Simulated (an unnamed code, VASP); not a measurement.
## BaO in two plane-wave programs

Aim: how closely do two programs agree when they are given the same cell, functional and k mesh?

Method: plane waves, with VASP 6.6.1 beside it; single point at PBE, in the unnamed code.

The database entry behind the starting cell differs from later determinations by our own check (about 0.7 % short), so it need not match the best structure at ambient conditions.

## (1) Set-up

The structure is cubic, space group Fm-3m (No. 225). Conventional cell: a = 5.500 Å, b = 5.500 Å, c = 5.500 Å, α = 90.00°, β = 90.00°, γ = 90.00°. Nearest to Ba lie 6 O at 2.75 Å. Nearest to O lie 6 Ba at 2.75 Å. Farther neighbours and most contacts between anions are not listed.

## (2) the unnamed code: single point, PBE

The unnamed code runs on its default PAW (the set named soft_2) files.

With cell and atoms fixed, the geometry can't cause a difference; cores, projectors, grids and the points listed under the comparison can.

File input.yaml:

```yaml
crystal:
  lattice:
    - [0.0, 2.75, 2.75]
    - [2.75, 0.0, 2.75]
    - [2.75, 2.75, 0.0]
  atoms:
    - { symbol: Ba, position: [0.0, 0.0, 0.0] }
    - { symbol: O, position: [0.5, 0.5, 0.5] }
hamiltonian:
  xc: pbe
  pseudopotentials: { kind: paw }
kpoints:
  mp_grid: { grid: [6, 6, 6] }
scf:
  occupations: { method: gaussian, width: 0.01 }
  n_extra_bands: 4
output:
  forces: true
  stress: true
  eigenvalues: true
  write_density: true
  write_potential: true
  elf: true
  volumetric_format: npy
```

Started as:

```bash
$ dft run input.yaml --threads 2 --pin off --max-ram 4608MiB --backend cpu --events-out ev --progress --plain --runs-dir out
```

Numbers of over 12 decimals in the logs are rounded to 6 here.

Output:

```text
scf.n_extra_bands = 4 over 8 filled bands (N_el = 16.0): the run solves 12 bands
Engine: dft, x86_64-unknown-linux-gnu
Pseudopotentials: kind: paw
Pseudopotential: Ba, paw, valence charge 10, recommended cutoff 420 eV (normal), Ba.paw
Pseudopotential: O, paw, valence charge 6, recommended cutoff 420 eV (normal), O.paw
Functional definition: PBE
  parameter kappa = 0.804
  parameter beta = 0.066725
  exchange = pbe_x(kappa = kappa, mu = beta*pi^2/3)
  correlation = pbe_c(beta = beta)
Crystal: 2 atoms, lattice volume = 41.594 Å³
Basis set: ecut = 420 eV, 869 PW (Γ), exchange–correlation on 54×54×54 points (8 copies of the dense FFT grid, shifted against one another)
Bands: 12, of which v1, the nominal top of the filled ones, is band 8 counted from 1 (7 counted from 0)
Symmetry: 48 space group operations
Space group: Fm-3m (ITA 225), of the structure as read, at distance tolerance 3.5e-5 Å
k-points: 16 of 216
Non-local potential: Ba, projectors of the file, l = 0: 3, l = 1: 2, l = 2: 2, l = 3: 2
Non-local potential: O, projectors of the file, l = 0: 2, l = 1: 2, l = 2: 1
PAW form: soft (Blöchl's): semilocal exchange-correlation on the pseudo side does not see the compensation charge
PAW one-centre angular grid: Ba, 194 points (default); XC on 64 Gauss nodes
PAW one-centre angular grid: O, 110 points (default); XC on 64 Gauss nodes
Initial density: superposition of atomic densities (neutral atoms: chi_scale 0, normalization atom), corrected by the library's trained network
Initial wavefunctions: pseudopotential atomic-orbital guess
Functional: x = pbe(κ = 0.804, μ = 0.219515), c = pbe(β = 0.066725)
SCF iter   1: F=—  HF=-6519.530357 eV  |F-HF|=—  |Δ(HF+E_count)|=         —  Δρ=5.57e-4  dr2=4.53e-5  ethr=1.77e-3  ⟨swp⟩=8.6  Hψ=1607  notcnv=0
preconditioner: auto → none  [insulator: Δε(μ)=1.952 eV  Ē_g=13.349 eV  σ=0.010 eV  W_gap=1.00  n_scr=14 (ndim 8)  ℏωp=21.5 eV  f_vac=0.000  D(μ)=0.00/eV (n_scr^D=0)  ε∞_Penn≈3.6]
SCF iter   2: F=—  HF=-6519.530708 eV  |F-HF|=—  |Δ(HF+E_count)|=   3.51e-4  Δρ=9.48e-4  dr2=4.62e-4  ethr=2.83e-7  ⟨swp⟩=2.7  Hψ=551  notcnv=0
SCF iter   3: F=—  HF=-6519.530686 eV  |F-HF|=—  |Δ(HF+E_count)|=   2.20e-5  Δρ=5.04e-4  dr2=1.38e-4  ethr=2.83e-7  ⟨swp⟩=2.1  Hψ=253  notcnv=0
SCF iter   4: F=—  HF=-6519.530723 eV  |F-HF|=—  |Δ(HF+E_count)|=   3.67e-5  Δρ=1.97e-4  dr2=1.83e-5  ethr=2.83e-7  ⟨swp⟩=2.1  Hψ=368  notcnv=0
SCF iter   5: F=—  HF=-6519.530720 eV  |F-HF|=—  |Δ(HF+E_count)|=   2.78e-6  Δρ=9.76e-5  dr2=4.78e-6  ethr=1.14e-7  ⟨swp⟩=1.0  Hψ=192  notcnv=0
SCF iter   6: F=—  HF=-6519.530719 eV  |F-HF|=—  |Δ(HF+E_count)|=   8.02e-7  Δρ=3.44e-5  dr2=6.25e-7  ethr=2.99e-8  ⟨swp⟩=1.9  Hψ=215  notcnv=0
SCF iter   7: F=-6519.530719 eV  HF=-6519.530719 eV  |F-HF|=3.85e-8  |Δ(HF+E_count)|=   1.02e-7  Δρ=9.02e-6  dr2=4.37e-8  ethr=6.25e-10  ⟨swp⟩=6.5  Hψ=1150  notcnv=0
SCF 1 converged in 7 iterations: F = -6519.530719 eV  dr2 = 4.37e-8
  greatest PAW one-centre occupation: 0.955 electrons in one spin orbital (limit 2), on the Ba atom at site 0 (counted from 0), in its partial waves of l = 0
SCF converged after 7 iterations
Free energy (F): -6519.530719 eV
Harris-Foulkes:  -6519.530719 eV  (|F-HF|=3.85e-8)
Internal energy: -6519.530719 eV  (E = F + TS)
E sigma→0 (E₀):  -6519.530719 eV
Fermi energy:    9.867303 eV
--- Per-component energies (eV) ---
  E_band       = -10.470140
  E_kinetic    = 345.769809
  E_local      = -552.966047  (includes V_loc(G=0)·N_el)
  E_nonlocal   = 105.121628
  E_hartree    = 197.721247
  E_xc         = -244.250416
  E_vxc        = -232.891155  (∫ρ·V_xc dr)
  E_paw        = -5383.494351  (= ΣΔE_a)
  E_vpaw       = -70.944779  (= ΣTr[D̂ρ^β])
  E_aug_tail   = 0.002401  (compensation charges beyond the density's cutoff)
  E_ewald      = -987.434990
  E_smearing   = -0.000000  (= −TS)
  E_closure    = -0.000000  (closes the sum)
  Σ components = -6519.530719   (vs F -6519.530719, Δ=0.00e0)
--- Forces (eV/Å), atoms counted from 1 ---
  atom   1  Ba    -0.00000000    -0.00000000    -0.00000000
  atom   2  O      0.00000000    -0.00000000     0.00000000
  max |Σ_I F_I| component: 4.13e-29 eV/Å
--- Stress (GPa, compression-positive) ---
        3.021016      -0.000000      -0.000000
       -0.000000       3.021016       0.000000
       -0.000000      -0.000000       3.021016
  P = ⅓ Tr σ = 3.0210 GPa (30.210 kbar)
--- Band table (eV; the first three rows and the last of 16) ---
  k-point 0: bands = [... 4 lower, -1.4102, 8.3680, 8.3680, 8.3680, 12.5709, 13.6143, 13.6143, 13.6143]
  k-point 1: bands = [... 4 lower, -1.4421, 7.8686, 8.0621, 8.0621, 13.2454, 13.7370, 14.0820, 14.0820]
  k-point 2: bands = [... 4 lower, -1.5040, 7.1287, 7.5387, 7.5387, 13.4515, 15.2610, 15.2610, 15.7560]
  k-point 15: bands = [... 4 lower, -1.6251, 7.7191, 8.5899, 8.7519, 12.1050, 14.9337, 15.6882, 18.1894]
```

It took 0.75 s on 2 threads of Intel Xeon Platinum 8259CL at 2.50GHz (Skylake/Cascade Lake), shared host; peak memory 0.35 GiB; 1.2 s of CPU time.

The run ends at a pressure of 3.02 GPa.

## (3) VASP: single point, PBE

The same cell, functional, mesh and smearing now go to VASP, with its own data sets and cutoff.

Lines of VASP's logs that name or quote its potential files are left out.

File INCAR:

```
SYSTEM = BaO
PREC = Accurate
ENCUT = 520
EDIFF = 1E-07
NELM = 100
ISMEAR = 0
SIGMA = 0.01
LREAL = .FALSE.
ALGO = Normal
GGA = PE
NBANDS = 14
LORBIT = 11
LWAVE = .FALSE.
LCHARG = .FALSE.
KPAR = 2
```

File POSCAR:

```
BaO
1.0
    0.0000000000      2.7500000000      2.7500000000
    2.7500000000      0.0000000000      2.7500000000
    2.7500000000      2.7500000000      0.0000000000
Ba O
1 1
Direct
    0.0000000000      0.0000000000      0.0000000000
    0.5000000000      0.5000000000      0.5000000000
```

File KPOINTS:

```
Automatic mesh
0
Gamma
6 6 6
0 0 0
```

PAW data sets: Ba_sv and O (PBE family, release 64).

Started as:

```bash
$ mpirun -np 2 vasp_std
```

Output:

```text
[banner, memory and clock lines left out]
running    2 mpi-ranks, on    1 nodes
 distrk:  each k-point on    1 cores,    2 groups
 distr:  one band on    1 cores,    1 groups

 POSCAR found type information on POSCAR BaO
 POSCAR found :  2 types and       2 ions
 LDA part: xc-table for (Slater+PW92), standard interpolation
 POSCAR, INCAR and KPOINTS ok, starting setup
 FFT: planning ... GRIDC
 FFT: planning ... GRID_SOFT
 FFT: planning ... GRID
 WAVECAR not read
 entering main loop
       N       E                     dE             d eps       ncg     rms          rms(c)
DAV:   1     0.828929056406E+02    0.82893E+02   -0.79445E+03   448   0.106E+03
DAV:   2    -0.103000463791E+02   -0.93193E+02   -0.82306E+02   656   0.207E+02
DAV:   3    -0.143476112219E+02   -0.40476E+01   -0.40041E+01   526   0.451E+01
DAV:   4    -0.143980260402E+02   -0.50415E-01   -0.50398E-01   568   0.544E+00
DAV:   5    -0.143990757722E+02   -0.10497E-02   -0.10497E-02   508   0.639E-01    0.967E+00
DAV:   6    -0.120079475201E+02    0.23911E+01   -0.94151E+00   454   0.238E+01    0.634E+00
DAV:   7    -0.117918618495E+02    0.21609E+00   -0.69577E-01   516   0.673E+00    0.227E+00
DAV:   8    -0.117676493201E+02    0.24213E-01   -0.99925E-02   538   0.331E+00    0.540E-01
DAV:   9    -0.117688460904E+02   -0.11968E-02   -0.89411E-03   522   0.896E-01    0.167E-01
DAV:  10    -0.117700764466E+02   -0.12304E-02   -0.24424E-03   460   0.410E-01    0.466E-02
DAV:  11    -0.117700379439E+02    0.38503E-04   -0.17660E-04   538   0.130E-01    0.235E-02
DAV:  12    -0.117700452446E+02   -0.73008E-05   -0.28905E-05   460   0.475E-02    0.456E-03
DAV:  13    -0.117700453450E+02   -0.10038E-06   -0.89345E-07   544   0.836E-03    0.148E-03
DAV:  14    -0.117700455951E+02   -0.25012E-06   -0.42937E-07   466   0.539E-03    0.780E-04
DAV:  15    -0.117700455652E+02    0.29957E-07   -0.34432E-08   272   0.144E-03
   1 F= -.11770046E+02 E0= -.11770046E+02  d E =-.146687E-22
```

Hardware: 2 MPI ranks of Intel Xeon 6975P-C (Granite Rapids), shared host.

Parts of OUTCAR (step 3):

```text
ion  position               nearest neighbor table
   1  0.000  0.000  0.000-   2 2.75   2 2.75   2 2.75   2 2.75   2 2.75   2 2.75
   2  0.500  0.500  0.500-   1 2.75   1 2.75   1 2.75   1 2.75   1 2.75   1 2.75

  LATTYP: Found a face centered cubic cell.
 ALAT       =     5.5000000000

 Subroutine GETGRP returns: Found 48 space group operations
 (whereof 48 operations were pure point group operations)

The static configuration has the point symmetry O_h .

 Found     16 irreducible k-points:

   k-points           NKPTS =     16   k-points in BZ     NKDIM =     16   number of bands    NBANDS=     14

   dimension x,y,z NGX =    30 NGY =   30 NGZ =   30
   dimension x,y,z NGXF=    60 NGYF=   60 NGZF=   60

   ENCUT  =  520.0 eV  38.22 Ry    6.18 a.u.   7.23  7.23  7.23*2*pi/ulx,y,z

   NELECT =      16.0000    total number of electrons

 k-points in reciprocal lattice and weights: Automatic mesh
   0.00000000  0.00000000  0.00000000       0.005
   0.16666667  0.00000000  0.00000000       0.037
   0.33333333  0.00000000  0.00000000       0.037
   0.50000000  0.00000000  0.00000000       0.019
   0.16666667  0.16666667  0.00000000       0.028
   0.33333333  0.16666667  0.00000000       0.111
   0.50000000  0.16666667  0.00000000       0.111
  -0.33333333  0.16666667  0.00000000       0.111
  -0.16666667  0.16666667  0.00000000       0.056
[...]
-0.33333333  0.33333333  0.16666667       0.111
  -0.33333333  0.50000000  0.16666667       0.056

 average (electrostatic) potential at core
       1 -35.6547       2 -70.6858

 E-fermi :   2.0959

 k-point     1 :       0.0000    0.0000    0.0000
  band No.  band energies     occupation
    ...
      4      -8.3585      2.00000
      5      -8.3585      2.00000
      6       1.6303      2.00000
      7       1.6303      2.00000
      8       1.6303      2.00000
      9       5.6623      0.00000
     10       6.6951      0.00000
     11       6.6951      0.00000
     12       6.6951      0.00000
     13       9.0162      0.00000
    ...

 k-point     2 :       0.1667    0.0000    0.0000
  band No.  band energies     occupation
    ...
      4      -8.3908      2.00000
      5      -8.3908      2.00000
      6       1.0835      2.00000
      7       1.2845      2.00000
      8       1.2845      2.00000
      9       6.4379      0.00000
     10       6.8576      0.00000
     11       7.2133      0.00000
     12       7.2133      0.00000
     13       9.7216      0.00000
    ...

 k-point     3 :       0.3333    0.0000    0.0000
  band No.  band energies     occupation
    ...
      4      -8.4531      2.00000
      5      -8.4531      2.00000
      6       0.2793      2.00000
      7       0.7043      2.00000
      8       0.7043      2.00000
      9       6.6584      0.00000
     10       8.4627      0.00000
     11       8.4627      0.00000
     12       9.0712      0.00000
     13      11.2940      0.00000
    ...

  Total        1.2669567      1.2669567      1.2669567      0.0000000     -0.0000000      0.0000000
  in kB       48.8027476     48.8027476     48.8027476      0.0000000     -0.0000000      0.0000000
  external PRESSURE =      48.8027476 kB  Pullay stress =       0.0000000 kB

  energy-cutoff  :      520.00
  volume of cell :       41.59
      direct lattice vectors                 reciprocal lattice vectors
     0.000000000  2.750000000  2.750000000    -0.181818182  0.181818182  0.181818182
     2.750000000  0.000000000  2.750000000     0.181818182 -0.181818182  0.181818182
     2.750000000  2.750000000  0.000000000     0.181818182  0.181818182 -0.181818182

 POSITION                                       TOTAL-FORCE (eV/Angst)
 -----------------------------------------------------------------------------------
      0.00000      0.00000      0.00000         0.000000      0.000000      0.000000
      2.75000      2.75000      2.75000        -0.000000     -0.000000     -0.000000
 -----------------------------------------------------------------------------------
    total drift:                                0.000000      0.000000      0.000000

  FREE ENERGIE OF THE ION-ELECTRON SYSTEM (eV)
  ---------------------------------------------------
  free  energy   TOTEN  =       -11.7700455652 eV

  energy  without entropy=      -11.7700455652  energy(sigma->0) =      -11.77004557

 total charge
# of ion       s       p       d       tot
------------------------------------------
    1        2.019   5.629   0.352   7.999
    2        1.559   3.388   0.000   4.948
--------------------------------------------------
tot          3.578   9.017   0.352  12.947

[... 3 further parts left out ...]
```

Harder data sets than Ba_sv exist (the GW ones), and pressures, volumes and forces can shift noticeably with them.

## (4) Differences

Known differences besides the potentials themselves: the cutoff is 420 eV in the unnamed code and 520 eV in VASP; VASP leaves aspherical gradient terms in its spheres out (LASPH is not set), the unnamed code keeps them. Total energies have different zeros and are not compared.

Compared:

| quantity | unnamed code | VASP | difference |
| --- | --- | --- | --- |
| pressure (GPa) | 3.02 | 4.88 | -1.86 |
| pressure without the unnamed code's Pulay correction (GPa) | 2.73 | 4.88 | -2.15 |
| gap on the k mesh (eV) | 1.968 | 1.899 | +0.070 |

A gap on the mesh is an upper bound, since the band edges may lie between its points. The unnamed code's pressure holds a Pulay correction of 0.29 GPa; VASP's holds none.

## (5) What the set-up changes

Further runs change the set-up of one program: the unnamed code's method, potentials or start, or VASP's data sets, cutoff or form of LDA. The table gives the unnamed code less VASP for each quantity, since a change that brings one quantity closer may part another.

| run | pressure (GPa) | gap on the k mesh (eV) |
| --- | --- | --- |
| as above | -1.9 | 0.070 |
| unnamed code's all-electron LAPW method | -1.9 | 0.070 |
| unnamed code's larger PAW set (cutoff 900 eV) | -1.9 | 0.073 |
| norm-conserving potentials (cutoff 1240 eV) | -1.9 | 0.072 |

Wall times of the further runs, in the table's order: the unnamed code 3.3 s, the unnamed code 1.3 s and the unnamed code 1.5 s, on 2 threads of Intel Xeon Platinum 8259CL at 2.50GHz (Skylake/Cascade Lake), shared host.

## (6) Outcome

- difference in pressure (single point, PBE): -1.9 GPa
- difference in gap on the k mesh (single point, PBE): 0.070 eV

In words: The difference in pressure is -1.9 GPa (single point, PBE), beyond the 1 GPa picked in this series as the mark of a large difference. For single point, PBE, no further run moves any of the tabulated differences by more than a quarter of its size. How closely two codes agree says nothing of how well the functional describes the real material.

[Lines on the potential files, build, host, timing and source positions are cut from VASP's logs without a mark.]

[Logs are printed without paths, hosts, clocks, repeated set-up lines and the standing remarks that a program may print on its own settings, such as how far it seeks lower states.]

[Hosts, paths, dates, database ids (printed as entryN), source tags and the programs' standing remarks are cut or masked in the printed files.]
